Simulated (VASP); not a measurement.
# Gap, carriers and strain in TlCl, part 2 of 7

Aim: the gap of TlCl, the masses at its band edges and their response to strain. The start is a cell from a database of measured crystal structures.

VASP 6.6.1, plane waves and PAW; the level of theory is named at each step.

So far, least gap on mesh and path (eV): step 3 (bands on a dense mesh) 1.84.

The database entry behind the starting cell differs from later determinations by our own check (0.1 to 0.3 % short, probably kX units), so it need not match the best structure at ambient conditions.

**4. Effective masses**

Level of this step: LDA; plane waves and PAW (Tl_d, Cl) (VASP).

Masses follow from the curvature at each edge; two step lengths test the parabola and the numerical noise.

Contents of INCAR:

```
SYSTEM = TlCl
PREC = Accurate
ENCUT = 400
EDIFF = 1E-08
NELM = 100
ISMEAR = 0
SIGMA = 0.02
LREAL = .FALSE.
ALGO = Normal
GGA = CA
NBANDS = 16
LORBIT = 11
LWAVE = .FALSE.
LCHARG = .FALSE.
KPAR = 4
```

Contents of POSCAR:

```
TlCl
1.0
    3.8340000000      0.0000000000      0.0000000000
    0.0000000000      3.8340000000      0.0000000000
    0.0000000000      0.0000000000      3.8340000000
Tl Cl
1 1
Direct
    0.0000000000      0.0000000000      0.0000000000
    0.5000000000      0.5000000000      0.5000000000
```

Contents of KPOINTS:

```
Automatic mesh
0
Gamma
8 8 8
0 0 0
```

Contents of KPOINTS_OPT:

```
points round the band edges
26
Reciprocal
  0.5000000000   0.0000000000   0.0000000000 1
  0.5000000000   0.0000000000   0.0000000000 1
  0.4951183996   0.0000000000   0.0000000000 1
  0.5048816004   0.0000000000   0.0000000000 1
  0.5000000000  -0.0048816004   0.0000000000 1
  0.5000000000   0.0048816004   0.0000000000 1
  0.5000000000   0.0000000000  -0.0048816004 1
  0.5000000000   0.0000000000   0.0048816004 1
  0.4816939984   0.0000000000   0.0000000000 1
  0.5183060016   0.0000000000   0.0000000000 1
  0.5000000000  -0.0183060016   0.0000000000 1
  0.5000000000   0.0183060016   0.0000000000 1
  0.5000000000   0.0000000000  -0.0183060016 1
  0.5000000000   0.0000000000   0.0183060016 1
  0.4951183996   0.0000000000   0.0000000000 1
  0.5048816004   0.0000000000   0.0000000000 1
  0.5000000000  -0.0048816004   0.0000000000 1
  0.5000000000   0.0048816004   0.0000000000 1
  0.5000000000   0.0000000000  -0.0048816004 1
  0.5000000000   0.0000000000   0.0048816004 1
  0.4816939984   0.0000000000   0.0000000000 1
  0.5183060016   0.0000000000   0.0000000000 1
  0.5000000000  -0.0183060016   0.0000000000 1
  0.5000000000   0.0183060016   0.0000000000 1
  0.5000000000   0.0000000000  -0.0183060016 1
  0.5000000000   0.0000000000   0.0183060016 1
```

Potentials, in the order of the species: Tl_d and Cl (LDA family, release 64).

Run with:

```console
> mpirun -np 4 vasp_std
```

Output:

```text
[... set-up lines as in an earlier step ...]
 entering main loop
       N       E                     dE             d eps       ncg     rms          rms(c)
[... 11 cycles as in an earlier step ...]
DAV:  12    -0.694357086865E+01   -0.23483E-06   -0.11189E-06  1392   0.713E-03    0.965E-03
DAV:  13    -0.694357055132E+01    0.31733E-06   -0.10896E-06  1304   0.567E-03    0.131E-03
DAV:  14    -0.694357055508E+01   -0.37610E-08   -0.56770E-08  1336   0.137E-03
   1 F= -.69435706E+01 E0= -.69435706E+01  d E =-.213379E-14
 Start KPOINTS_OPT (optional k-point list driver)
k-point batch [1-26\26]
       N       E                     dE             ncg
DAV:   1     0.234214525998E+03   -0.11352E+05      872
DAV:   2    -0.206209282776E+04   -0.22963E+04     1024
DAV:   3    -0.213638671195E+04   -0.74294E+02     1040
DAV:   4    -0.213680757954E+04   -0.42087E+00     1192
DAV:   5    -0.213681287848E+04   -0.52989E-02     1160
DAV:   6    -0.213681298138E+04   -0.10291E-03     1200
DAV:   7    -0.213681298382E+04   -0.24395E-05     1200
DAV:   8    -0.213681298389E+04   -0.63854E-07     1248
DAV:   9    -0.213681298389E+04   -0.17308E-08      992
```

Wall time 4.4 s (4 MPI ranks of Intel Xeon 6975P-C (Granite Rapids), shared host); peak memory 0.6 GiB; 14 s of CPU time.

From OUTCAR (step 4):

```text
The static configuration has the point symmetry O_h .

 Found     35 irreducible k-points:

   NELECT =      20.0000    total number of electrons

 E-fermi :   2.5733

 k-point     1 :       0.0000    0.0000    0.0000
  band No.  band energies     occupation
    ...
      6      -7.2063      2.00000
      7      -2.2084      2.00000
      8       0.9373      2.00000
      9       0.9373      2.00000
     10       0.9373      2.00000
     11      10.0842      0.00000
     12      10.0842      0.00000
     13      10.1154      0.00000
     14      10.1154      0.00000
     15      10.1154      0.00000
    ...

 k-point     2 :       0.1250    0.0000    0.0000
  band No.  band energies     occupation
    ...
      6      -7.2051      2.00000
      7      -2.3486      2.00000
      8       0.9994      2.00000
      9       0.9994      2.00000
     10       1.0570      2.00000
     11       8.5322      0.00000
     12       9.9307      0.00000
     13       9.9307      0.00000
     14      10.1797      0.00000
     15      11.2922      0.00000
    ...

  Total       -1.1255198     -1.1255198     -1.1255198      0.0000000      0.0000000      0.0000000
  in kB      -31.9968620    -31.9968620    -31.9968620      0.0000000      0.0000000      0.0000000
  external PRESSURE =     -31.9968620 kB  Pullay stress =       0.0000000 kB

  FREE ENERGIE OF THE ION-ELECTRON SYSTEM (eV)
  ---------------------------------------------------
  free  energy   TOTEN  =        -6.9435705551 eV

  energy  without entropy=       -6.9435705551  energy(sigma->0) =       -6.94357056

[... 10 parts as in an earlier step ...]

[... 5 further parts left out ...]
```

Numbers from this step:

```
SCF cycles           : 14
bands                : 16
irreducible k-points : 35
Fermi energy         : 2.573 eV
pressure             : -3.200 GPa
```

Central differences; holes have negative curvature. Effective masses along the Cartesian axes:

```tsv
edge	band from the gap	direction	step (Å⁻¹)	mass (electron masses)
VBM	-1	x	0.008	-0.2353
VBM	-1	y	0.008	-0.5746
VBM	-1	z	0.008	-0.5746
VBM	-1	x	0.03	-0.2378
VBM	-1	y	0.03	-0.5746
VBM	-1	z	0.03	-0.5746
CBM	1	x	0.008	0.1539
CBM	1	y	0.008	0.2758
CBM	1	z	0.008	0.2758
CBM	1	x	0.03	0.1551
CBM	1	y	0.03	0.277
CBM	1	z	0.03	0.277
```

The run ends at a pressure of -3.20 GPa.

**5. Bands with spin-orbit coupling**

This step: LDA, spin-orbit coupling; plane waves and PAW (Tl_d, Cl) (VASP 6.6.1).

Spin-orbit coupling can split and shift the band edges, more so for heavy elements, so the bands are solved again with spinors.

Contents of INCAR:

```
SYSTEM = TlCl
PREC = Accurate
ENCUT = 400
EDIFF = 1E-06
NELM = 100
ISMEAR = 0
SIGMA = 0.02
LREAL = .FALSE.
ALGO = Normal
GGA = CA
LNONCOLLINEAR = .TRUE.
MAGMOM = 0 0 0 0 0 0
NBANDS = 32
GGA_COMPAT = .FALSE.
LASPH = .TRUE.
LSORBIT = .TRUE.
LORBIT = 11
LWAVE = .FALSE.
LCHARG = .FALSE.
KPAR = 4
ISIF = 2
```

POSCAR is that of step 4.

KPOINTS is that of step 4.

Contents of KPOINTS_OPT:

```
Line mode
16
Line-mode
Reciprocal
  0.00000000   0.00000000   0.00000000 GAMMA
  0.00000000   0.50000000   0.00000000 X

  0.00000000   0.50000000   0.00000000 X
  0.50000000   0.50000000   0.00000000 M

  0.50000000   0.50000000   0.00000000 M
  0.00000000   0.00000000   0.00000000 GAMMA

  0.00000000   0.00000000   0.00000000 GAMMA
  0.50000000   0.50000000   0.50000000 R

  0.50000000   0.50000000   0.50000000 R
  0.00000000   0.50000000   0.00000000 X

  0.50000000   0.50000000   0.00000000 M
  0.50000000   0.50000000   0.50000000 R
```

Run with:

```console
> mpirun -np 4 vasp_ncl
```

Output:

```text
[... set-up lines as in an earlier step ...]
 entering main loop
       N       E                     dE             d eps       ncg     rms          rms(c)
DAV:   1     0.990519178342E+02    0.99052E+02   -0.85335E+03  2304   0.905E+02
DAV:   2    -0.238103763606E+01   -0.10143E+03   -0.97284E+02  2648   0.231E+02
DAV:   3    -0.744141362553E+01   -0.50604E+01   -0.50352E+01  2696   0.454E+01
DAV:   4    -0.748591209453E+01   -0.44498E-01   -0.44492E-01  2544   0.504E+00
DAV:   5    -0.748658165164E+01   -0.66956E-03   -0.66955E-03  2672   0.625E-01    0.347E+00
DAV:   6    -0.715929768372E+01    0.32728E+00   -0.45273E-01  2544   0.444E+00    0.232E+00
DAV:   7    -0.713599043473E+01    0.23307E-01   -0.10677E-01  2512   0.167E+00    0.138E+00
DAV:   8    -0.713062203852E+01    0.53684E-02   -0.14768E-02  2536   0.794E-01    0.616E-01
DAV:   9    -0.713011256254E+01    0.50948E-03   -0.56435E-04  2576   0.184E-01    0.151E-01
DAV:  10    -0.713002145744E+01    0.91105E-04   -0.54018E-04  2488   0.126E-01    0.658E-02
DAV:  11    -0.713004801977E+01   -0.26562E-04   -0.63122E-05  2512   0.480E-02    0.145E-02
DAV:  12    -0.713004174605E+01    0.62737E-05   -0.15002E-05  2536   0.251E-02    0.855E-03
DAV:  13    -0.713004197055E+01   -0.22450E-06   -0.22430E-06  2240   0.722E-03
   1 F= -.71300420E+01 E0= -.71300420E+01  d E =-.846495E-17  mag=     0.0000     0.0000     0.0000
 Start KPOINTS_OPT (optional k-point list driver)
k-point batch [1-35\96]
       N       E                     dE             ncg
DAV:   1     0.370606599104E+03   -0.11897E+05     2328
DAV:   2    -0.310602010709E+04   -0.34766E+04     2680
DAV:   3    -0.327341394284E+04   -0.16739E+03     2648
DAV:   4    -0.327488438261E+04   -0.14704E+01     2632
DAV:   5    -0.327490717734E+04   -0.22795E-01     2712
DAV:   6    -0.327490769152E+04   -0.51418E-03     2672
DAV:   7    -0.327490770560E+04   -0.14080E-04     2696
DAV:   8    -0.327490770596E+04   -0.36778E-06     1936
[...]
k-point batch [71-96\96]
       N       E                     dE             ncg
DAV:   1     0.626373564115E+04   -0.14869E+05     1728
DAV:   2     0.374121768019E+04   -0.25225E+04     1944
DAV:   3     0.362827550678E+04   -0.11294E+03     2032
DAV:   4     0.362733806240E+04   -0.93744E+00     1776
DAV:   5     0.362732397232E+04   -0.14090E-01     1968
DAV:   6     0.362732366528E+04   -0.30704E-03     1800
DAV:   7     0.362732365731E+04   -0.79682E-05     1968
DAV:   8     0.362732365712E+04   -0.19303E-06     1224
```

Run time: 26 s. Hardware: 4 MPI ranks; peak memory 1.1 GiB; 90 s of CPU time.

Parts of OUTCAR (step 5):

```text
   k-points           NKPTS =     35   k-points in BZ     NKDIM =     35   number of bands    NBANDS=     32

   NELECT =      20.0000    total number of electrons

 E-fermi :   2.5708

 k-point     1 :       0.0000    0.0000    0.0000
  band No.  band energies     occupation
    ...
     16       0.7782      1.00000
     17       0.9753      1.00000
     18       0.9753      1.00000
     19       0.9753      1.00000
     20       0.9753      1.00000
     21       8.7369      0.00000
     22       8.7369      0.00000
     23      10.0844      0.00000
     24      10.0844      0.00000
     25      10.0844      0.00000
    ...

  Total       -1.1733244     -1.1733244     -1.1733244      0.0000000      0.0000000     -0.0000000
  in kB      -33.3558759    -33.3558759    -33.3558759      0.0000000      0.0000000     -0.0000000
  external PRESSURE =     -33.3558759 kB  Pullay stress =       0.0000000 kB

  FREE ENERGIE OF THE ION-ELECTRON SYSTEM (eV)
  ---------------------------------------------------
  free  energy   TOTEN  =        -7.1300419706 eV

  energy  without entropy=       -7.1300419706  energy(sigma->0) =       -7.13004197

 Spin-Orbit-Coupling matrix elements
 Ion:    1  E_soc:     -0.3735582
 Ion:    2  E_soc:     -0.0044370

 magnetization (x)
# of ion       s       p       d       tot
------------------------------------------
    1       -0.000  -0.000   0.000  -0.000
    2        0.000   0.000   0.000   0.000
--------------------------------------------------
tot         -0.000  -0.000   0.000  -0.000

 magnetization (y)
# of ion       s       p       d       tot
------------------------------------------
    1        0.000  -0.000  -0.000   0.000
    2       -0.000   0.000   0.000  -0.000
--------------------------------------------------
tot          0.000  -0.000  -0.000   0.000

 magnetization (z)
# of ion       s       p       d       tot
------------------------------------------
    1        0.000   0.000  -0.000   0.000
    2       -0.000   0.000   0.000  -0.000
--------------------------------------------------
tot          0.000   0.000  -0.000   0.000

[... 8 parts as in an earlier step ...]

[... 9 further parts left out ...]
```

LASPH is switched on together with spin-orbit coupling, so the change from the scalar run holds both. VASP adds spin-orbit coupling inside the spheres on scalar-relativistic partial waves, which describe the 6p1/2 states imperfectly, so such gaps can be off by a tenth of an eV or more.

Numbers from this step:

| Quantity | Value |
| --- | --- |
| SCF cycles | 13 |
| bands | 32 |
| free energy (TOTEN) | -7.130 eV |
| Fermi energy | 2.571 eV |
| pressure | -3.336 GPa |
| least gap on mesh and path | 1.492 eV |
| least direct gap on mesh and path | 1.723 eV |
| conduction bottom at k | 0.5, 0.5, 0.5 |

The spin moment in the PAW sphere vanishes on all atoms.

On-site spin-orbit energy by atom:

```tsv
atom	on-site spin-orbit energy (eV)
Tl1	-0.374
Cl2	-0.004
```

The electronic bands at the labelled points (eV, zero at the valence-band top; v1 is the highest filled band, c1 the lowest empty one):

```tsv
point	v4	v3	v2	v1	c1	c2	c3	c4
Γ	-1.49	-1.49	-1.49	-1.49	6.28	6.28	7.62	7.62
0.47 of the way	-1.30	-1.30	-1.11	-1.11	4.26	4.26	6.57	6.57
X	-1.04	-1.04	0.00	0.00	1.72	1.72	5.84	5.84
0.53 of the way	-1.19	-1.19	-1.06	-1.06	3.26	3.26	5.14	5.14
M	-3.04	-3.04	-1.05	-1.05	4.17	4.17	5.06	5.06
0.53 of the way	-1.23	-1.23	-0.48	-0.48	3.81	3.81	5.49	5.49
Γ	-1.49	-1.49	-1.49	-1.49	6.28	6.28	7.62	7.62
0.53 of the way	-2.00	-2.00	-0.76	-0.76	3.72	3.72	4.79	4.79
R	-2.02	-2.02	-2.02	-2.02	1.49	1.49	2.67	2.67
0.47 of the way	-1.67	-1.67	-1.40	-1.40	3.04	3.04	3.95	3.95
X	-1.04	-1.04	0.00	0.00	1.72	1.72	5.84	5.84
jump to M	-3.04	-3.04	-1.05	-1.05	4.17	4.17	5.06	5.06
0.47 of the way	-2.65	-2.65	-1.54	-1.54	3.01	3.01	3.93	3.93
R	-2.02	-2.02	-2.02	-2.02	1.49	1.49	2.67	2.67
```

Of the projections kept (Tl, Cl), the largest for each band there; the rest of the weight can lie on other orbitals:

```tsv
point	v4	v3	v2	v1	c1	c2	c3	c4
Γ	Cl 0.97	Cl 0.97	Cl 0.97	Cl 0.97	Tl 0.80	Tl 0.80	Tl 1.00	Tl 1.00
X	Cl 0.98	Cl 0.98	Cl 0.65	Cl 0.65	Tl 0.81	Tl 0.81	Tl 0.99	Tl 0.99
M	Cl 0.90	Cl 0.90	Cl 1.00	Cl 1.00	Tl 0.56	Tl 0.56	Tl 0.54	Tl 0.54
Γ	Cl 0.97	Cl 0.97	Cl 0.97	Cl 0.97	Tl 0.80	Tl 0.80	Tl 1.00	Tl 1.00
R	Cl 0.95	Cl 0.94	Cl 0.95	Cl 0.95	Tl 1.00	Tl 1.00	Tl 1.00	Tl 1.00
X	Cl 0.98	Cl 0.98	Cl 0.65	Cl 0.65	Tl 0.81	Tl 0.81	Tl 0.99	Tl 0.99
```

**6. Effective masses with spin-orbit coupling**

The masses are taken again with the coupling, at the edges of the step before.

Changes to INCAR since step 5:

```diff
@@ -3,3 +3,3 @@
 ENCUT = 400
-EDIFF = 1E-06
+EDIFF = 1E-08
 NELM = 100
@@ -20,2 +20 @@
 KPAR = 4
-ISIF = 2
```

POSCAR is that of step 5.

KPOINTS is that of step 5.

Contents of KPOINTS_OPT:

```
points round the band edges
26
Reciprocal
  0.5000000000   0.0000000000   0.0000000000 1
  0.5000000000   0.5000000000   0.5000000000 1
  0.4951183996   0.0000000000   0.0000000000 1
  0.5048816004   0.0000000000   0.0000000000 1
  0.5000000000  -0.0048816004   0.0000000000 1
  0.5000000000   0.0048816004   0.0000000000 1
  0.5000000000   0.0000000000  -0.0048816004 1
  0.5000000000   0.0000000000   0.0048816004 1
  0.4816939984   0.0000000000   0.0000000000 1
  0.5183060016   0.0000000000   0.0000000000 1
  0.5000000000  -0.0183060016   0.0000000000 1
  0.5000000000   0.0183060016   0.0000000000 1
  0.5000000000   0.0000000000  -0.0183060016 1
  0.5000000000   0.0000000000   0.0183060016 1
  0.4951183996   0.5000000000   0.5000000000 1
  0.5048816004   0.5000000000   0.5000000000 1
  0.5000000000   0.4951183996   0.5000000000 1
  0.5000000000   0.5048816004   0.5000000000 1
  0.5000000000   0.5000000000   0.4951183996 1
  0.5000000000   0.5000000000   0.5048816004 1
  0.4816939984   0.5000000000   0.5000000000 1
  0.5183060016   0.5000000000   0.5000000000 1
  0.5000000000   0.4816939984   0.5000000000 1
  0.5000000000   0.5183060016   0.5000000000 1
  0.5000000000   0.5000000000   0.4816939984 1
  0.5000000000   0.5000000000   0.5183060016 1
```

Run with:

```console
> mpirun -np 4 vasp_ncl
```

Output:

```text
[... set-up lines as in an earlier step ...]
 entering main loop
       N       E                     dE             d eps       ncg     rms          rms(c)
[... 11 cycles as in an earlier step ...]
DAV:  12    -0.713004174804E+01    0.62717E-05   -0.15022E-05  2560   0.251E-02    0.855E-03
DAV:  13    -0.713004197130E+01   -0.22326E-06   -0.22313E-06  2488   0.721E-03    0.799E-03
DAV:  14    -0.713004195004E+01    0.21258E-07   -0.13899E-07  2600   0.291E-03    0.794E-04
DAV:  15    -0.713004194929E+01    0.75374E-09   -0.41566E-09  1648   0.493E-04
   1 F= -.71300419E+01 E0= -.71300419E+01  d E =-.842518E-17  mag=     0.0000    -0.0000     0.0000
 Start KPOINTS_OPT (optional k-point list driver)
k-point batch [1-26\26]
       N       E                     dE             ncg
DAV:   1     0.399680747156E+03   -0.14066E+05     1688
DAV:   2    -0.218622632749E+04   -0.25859E+04     1944
DAV:   3    -0.230604105960E+04   -0.11981E+03     2048
DAV:   4    -0.230710782838E+04   -0.10668E+01     1872
DAV:   5    -0.230712263591E+04   -0.14808E-01     1984
DAV:   6    -0.230712294955E+04   -0.31364E-03     1896
DAV:   7    -0.230712295750E+04   -0.79508E-05     1976
DAV:   8    -0.230712295773E+04   -0.22350E-06     1896
DAV:   9    -0.230712295773E+04   -0.54633E-08     1536
```

Elapsed: 17 s, on 4 MPI ranks; peak memory 1.1 GiB.

OUTCAR, selected parts (step 6):

```text
   NELECT =      20.0000    total number of electrons

 E-fermi :   2.5707

 k-point     1 :       0.0000    0.0000    0.0000
  band No.  band energies     occupation
    ...
     16       0.7781      1.00000
     17       0.9753      1.00000
     18       0.9753      1.00000
     19       0.9753      1.00000
     20       0.9753      1.00000
     21       8.7369      0.00000
     22       8.7369      0.00000
     23      10.0844      0.00000
     24      10.0844      0.00000
     25      10.0844      0.00000
    ...

  Total       -1.1739516     -1.1739516     -1.1739516      0.0000000     -0.0000000      0.0000000
  in kB      -33.3737063    -33.3737063    -33.3737063      0.0000000     -0.0000000      0.0000000
  external PRESSURE =     -33.3737063 kB  Pullay stress =       0.0000000 kB

  FREE ENERGIE OF THE ION-ELECTRON SYSTEM (eV)
  ---------------------------------------------------
  free  energy   TOTEN  =        -7.1300419493 eV

  energy  without entropy=       -7.1300419493  energy(sigma->0) =       -7.13004195

 Spin-Orbit-Coupling matrix elements
 Ion:    1  E_soc:     -0.3735605
 Ion:    2  E_soc:     -0.0044371

 magnetization (x)
# of ion       s       p       d       tot
------------------------------------------
    1        0.000  -0.000   0.000   0.000
    2       -0.000   0.000   0.000   0.000
--------------------------------------------------
tot          0.000   0.000   0.000   0.000

 magnetization (y)
# of ion       s       p       d       tot
------------------------------------------
    1        0.000  -0.000   0.000   0.000
    2       -0.000   0.000   0.000   0.000
--------------------------------------------------
tot          0.000   0.000   0.000   0.000

 magnetization (z)
# of ion       s       p       d       tot
------------------------------------------
    1        0.000  -0.000   0.000   0.000
    2       -0.000   0.000   0.000   0.000
--------------------------------------------------
tot          0.000  -0.000   0.000   0.000

[... 10 parts as in an earlier step ...]

[... 8 further parts left out ...]
```

This step gave:

```yaml
scf_cycles: 15
pressure: -3.337 GPa
```

The spin moment in the PAW sphere vanishes on all atoms.

On-site spin-orbit energy by atom:

```tsv
atom	on-site spin-orbit energy (eV)
Tl1	-0.374
Cl2	-0.004
```

Central differences; holes have negative curvature. Effective masses along the Cartesian axes:

```tsv
edge	band from the gap	direction	step (Å⁻¹)	mass (electron masses)
VBM	-1	x	0.008	-0.2282
VBM	-2	x	0.008	-0.2282
VBM	-1	y	0.008	-0.565
VBM	-2	y	0.008	-0.565
VBM	-1	z	0.008	-0.565
VBM	-2	z	0.008	-0.565
VBM	-1	x	0.03	-0.2309
VBM	-2	x	0.03	-0.2309
VBM	-1	y	0.03	-0.565
VBM	-2	y	0.03	-0.565
VBM	-1	z	0.03	-0.565
VBM	-2	z	0.03	-0.565
CBM	1	x	0.008	0.3126
CBM	2	x	0.008	0.3126
CBM	1	y	0.008	0.3126
CBM	2	y	0.008	0.3126
CBM	1	z	0.008	0.3126
CBM	2	z	0.008	0.3126
CBM	1	x	0.03	0.3135
CBM	2	x	0.03	0.3135
CBM	1	y	0.03	0.3135
CBM	2	y	0.03	0.3135
CBM	1	z	0.03	0.3135
CBM	2	z	0.03	0.3135
```

[end of part 2 of 7]

[Lines on the potential files, build, host, timing and source positions are cut from VASP's logs without a mark.]

[Logs are printed without paths, hosts, clocks, repeated set-up lines and the standing remarks that a program may print on its own settings, such as how far it seeks lower states.]

[Hosts, paths, dates, database ids (printed as entryN), source tags and the programs' standing remarks are cut or masked in the printed files.]

[In band tables of VASP the shares of atoms and orbitals are scaled to a sum of 1 inside the atoms' spheres.]
